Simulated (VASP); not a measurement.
## ZrO2 (Cubic zirconia): NMR shieldings

Aim: NMR shielding tensors and field gradients of ZrO2 (Cubic zirconia). The cell is of the fluorite type, one of the forms listed for this formula, which need not be the common one. The start is a cell from a database of measured crystal structures.

Program: VASP 6.6.1. Level of theory: PBE; plane waves and PAW (Zr_sv, O), in the first sound run; inputs show where later runs differ. Results are calculated unless marked as measured.

Most raw output is cut from this account.

The database entry behind the starting cell differs from later determinations by our own check (about 0.5 % short), so it need not match the best structure at ambient conditions.

**1. The starting structure**

Symmetry: Fm-3m, No. 225, cubic system. The conventional cell has a = 5.070 Å, b = 5.070 Å, c = 5.070 Å, α = 90.00°, β = 90.00°, γ = 90.00°. Zr has 8 O at 2.20 Å nearest. O has 4 Zr at 2.20 Å nearest. Farther neighbours and most contacts between anions are not listed.

Structure file:

```
Zr O
1.0
     0.00000    2.53500    2.53500
     2.53500    0.00000    2.53500
     2.53500    2.53500    0.00000
Zr O
1 2
Cartesian
  0.0000 0.0000 0.0000
  3.8025 3.8025 3.8025
  1.2675 1.2675 1.2675
```

**2. Ground state**

The next steps need an insulator, so the gap is checked first.

INCAR

```
SYSTEM = ZrO2
PREC = Accurate
ENCUT = 520
EDIFF = 1E-07
NELM = 100
ISMEAR = 0
SIGMA = 0.01
LREAL = .FALSE.
ALGO = Normal
GGA = PE
NBANDS = 18
LASPH = .TRUE.
LORBIT = 11
LWAVE = .FALSE.
LCHARG = .FALSE.
KPAR = 2
```

POSCAR

```
ZrO2
1.0
    0.0000000000      2.5350000000      2.5350000000
    2.5350000000      0.0000000000      2.5350000000
    2.5350000000      2.5350000000      0.0000000000
Zr O
1 2
Direct
    0.0000000000      0.0000000000      0.0000000000
    0.7500000000      0.7500000000      0.7500000000
    0.2500000000      0.2500000000      0.2500000000
```

KPOINTS

```
Automatic mesh
0
Gamma
6 6 6
0 0 0
```

Potentials, in the order of the species: Zr_sv and O (PBE family, release 64).

The run is started by

```console
mpirun -np 2 vasp_std
```

Run time: 7.6 s. Hardware: 2 MPI ranks of Intel Xeon Platinum 8259CL at 2.50GHz (Skylake/Cascade Lake), shared host; peak memory 0.29 GiB; 14 s of CPU time.

The gap is read on the k-mesh alone, so it is an upper bound where the band edges lie off the mesh.

A gap read on the k-mesh alone can miss the band edges.

Numbers from this step:

| Property | Result |
| --- | --- |
| free energy (TOTEN) | -28.55 eV |
| Fermi energy | 7.438 eV |
| pressure | 7.104 GPa |
| gap on the k-mesh | 3.385 eV |
| least direct gap on the k-mesh | 3.839 eV |

The cell has a gap of 3.39 eV on this mesh and a pressure of +7.1 GPa, which holds the misfit of the given cell and coordinates with this functional, and any error of cutoff, mesh and data sets. Spin-orbit coupling is left out, which can shift or reorder these edges.

**3. Shielding tensors**

This step: chemical shifts by linear response (GIPAW), PBE; plane waves and PAW (Zr_sv, O) (VASP 6.6.1).

LCHIMAG computes the induced currents by linear response. It needs tightly converged orbitals and a cutoff well above the default; LEFG adds the field gradients at no cost.

INCAR

```
SYSTEM = ZrO2
PREC = Accurate
ENCUT = 560
EDIFF = 1E-09
NELM = 100
ISMEAR = 0
SIGMA = 0.01
LREAL = .FALSE.
ALGO = Normal
GGA = PE
NBANDS = 18
LASPH = .TRUE.
LWAVE = .FALSE.
LCHARG = .FALSE.
KPAR = 2
LCHIMAG = .TRUE.
LEFG = .TRUE.
DQ = 0.001
ICHIBARE = 1
LNMR_SYM_RED = .TRUE.
```

POSCAR is that of step 2.

KPOINTS

```
Automatic mesh
0
Gamma
8 8 8
0 0 0
```

The run is started by

```console
mpirun -np 2 vasp_std
```

Run time: 4.5 min. Hardware: 2 MPI ranks; peak memory 0.48 GiB; 8.9 min of CPU time.

Numbers from this step:

- pressure: 7.001 GPa
- gap on the k-mesh: 3.386 eV

Valence and core; the G = 0 term is that of a spherical sample. NMR shielding, by row:

```tsv
atom	isotropic shielding (ppm)	span (ppm)	skew	isotropic shielding without the G = 0 term (ppm)
Zr1	1821	0	-	1813
O2	-194.9	0	-	-203.4
O3	-194.9	0	-	-203.4
```

Ordered as |Vzz| ≥ |Vxx| ≥ |Vyy|, the program's way. Electric field gradients, by row:

```tsv
atom	Vxx (V/Å²)	Vyy (V/Å²)	Vzz (V/Å²)	asymmetry
Zr1	0	0	0	-
O2	0.002	0.002	-0.004	-
O3	0.002	0.002	-0.004	-
```

**4. Another functional, PAW release LDA 64**

This step: chemical shifts by linear response (GIPAW), LDA; plane waves and PAW (Zr_sv, O) (VASP 6.6.1).

The functional is changed, to see how much the shieldings depend on it.

INCAR: that of step 3 with these lines changed.

```diff
@@ -9,3 +9,3 @@
 ALGO = Normal
-GGA = PE
+GGA = CA
 NBANDS = 18
```

POSCAR is that of step 3.

KPOINTS is that of step 3.

PAW data sets: Zr_sv and O (LDA family, release 64).

The run is started by

```console
mpirun -np 2 vasp_std
```

Run time: 5.6 min. Hardware: 2 MPI ranks; peak memory 0.45 GiB; 10 min of CPU time.

This step gave:

| Quantity | Value |
| --- | --- |
| free energy (TOTEN) | -31.36 eV |
| Fermi energy | 7.240 eV |
| pressure | -5.983 GPa |
| gap on the k-mesh | 3.262 eV |
| least direct gap on the k-mesh | 3.695 eV |

Valence and core; the G = 0 term is that of a spherical sample. NMR shielding, by row:

```tsv
atom	isotropic shielding (ppm)	span (ppm)	skew	isotropic shielding without the G = 0 term (ppm)
Zr1	1772	0	-	1763
O2	-224.1	0	-	-232.4
O3	-224.1	0	-	-232.4
```

Ordered as |Vzz| ≥ |Vxx| ≥ |Vyy|, the program's way. Electric field gradients, by row:

```tsv
atom	Vxx (V/Å²)	Vyy (V/Å²)	Vzz (V/Å²)	asymmetry
Zr1	0	0	0	-
O2	0.002	0.002	-0.004	-
O3	0.002	0.002	-0.004	-
```

Against the first shielding run the largest change is -49.7 ppm, on Zr1.

**5. Summary**

This step: chemical shifts by linear response (GIPAW), PBE, LDA; plane waves and PAW (VASP 6.6.1).

Derived from the runs above.

Isotropic shieldings. Cost is wall time times ranks on a shared host. Shieldings by setting:

```tsv
run	ENCUT (eV)	k mesh	Zr1, Wyckoff letter a (ppm)	O2, Wyckoff letter c (ppm)	cost (core minutes)
first shielding run	560	8x8x8	1821	-194.9	8.93
another functional	560	8x8x8	1772	-224.1	11.24
```

**6. Outcome**

| Item | Value |
| --- | --- |
| Zr, isotropic shielding | 1821.5 ppm |
| O, isotropic shielding | -194.9 ppm |

In words: At PBE, in the first shielding run, the isotropic shieldings are Zr 1821.5 ppm; O -194.9 ppm. In the first shielding run all tensors are isotropic to 0.5 ppm, as the cubic site symmetry asks. In the undistorted cell the field gradients vanish by symmetry; what its table shows is numerical noise. Against the first shielding run, the one with another functional moves the shieldings by at most 50 ppm. Shifts were not obtained, since a shift is the shielding of a reference compound, computed alike, less these values. The G = 0 term is the part set by the sample's shape, taken here for a sphere. Spin-orbit effects on the shifts of and near heavy atoms are left out. No finer mesh was run, so convergence in it isn't shown. VASP's guide advises NLSPLINE for shieldings, which this input doesn't set; the effect wasn't tested. The cell is of the fluorite type, one of the forms listed for this formula, which need not be the common one. The given cell is kept, although it stands at +7.0 GPa at PBE and ENCUT = 560 eV, which holds the mismatch of the given cell with this functional, any error of the entry itself and any basis-set error.

[Lines on the potential files, build, host, timing and source positions are cut from VASP's logs without a mark.]

[Logs are printed without paths, hosts, clocks, repeated set-up lines and the standing remarks that a program may print on its own settings, such as how far it seeks lower states.]

[Hosts, paths, dates, database ids (printed as entryN), source tags and the programs' standing remarks are cut or masked in the printed files.]
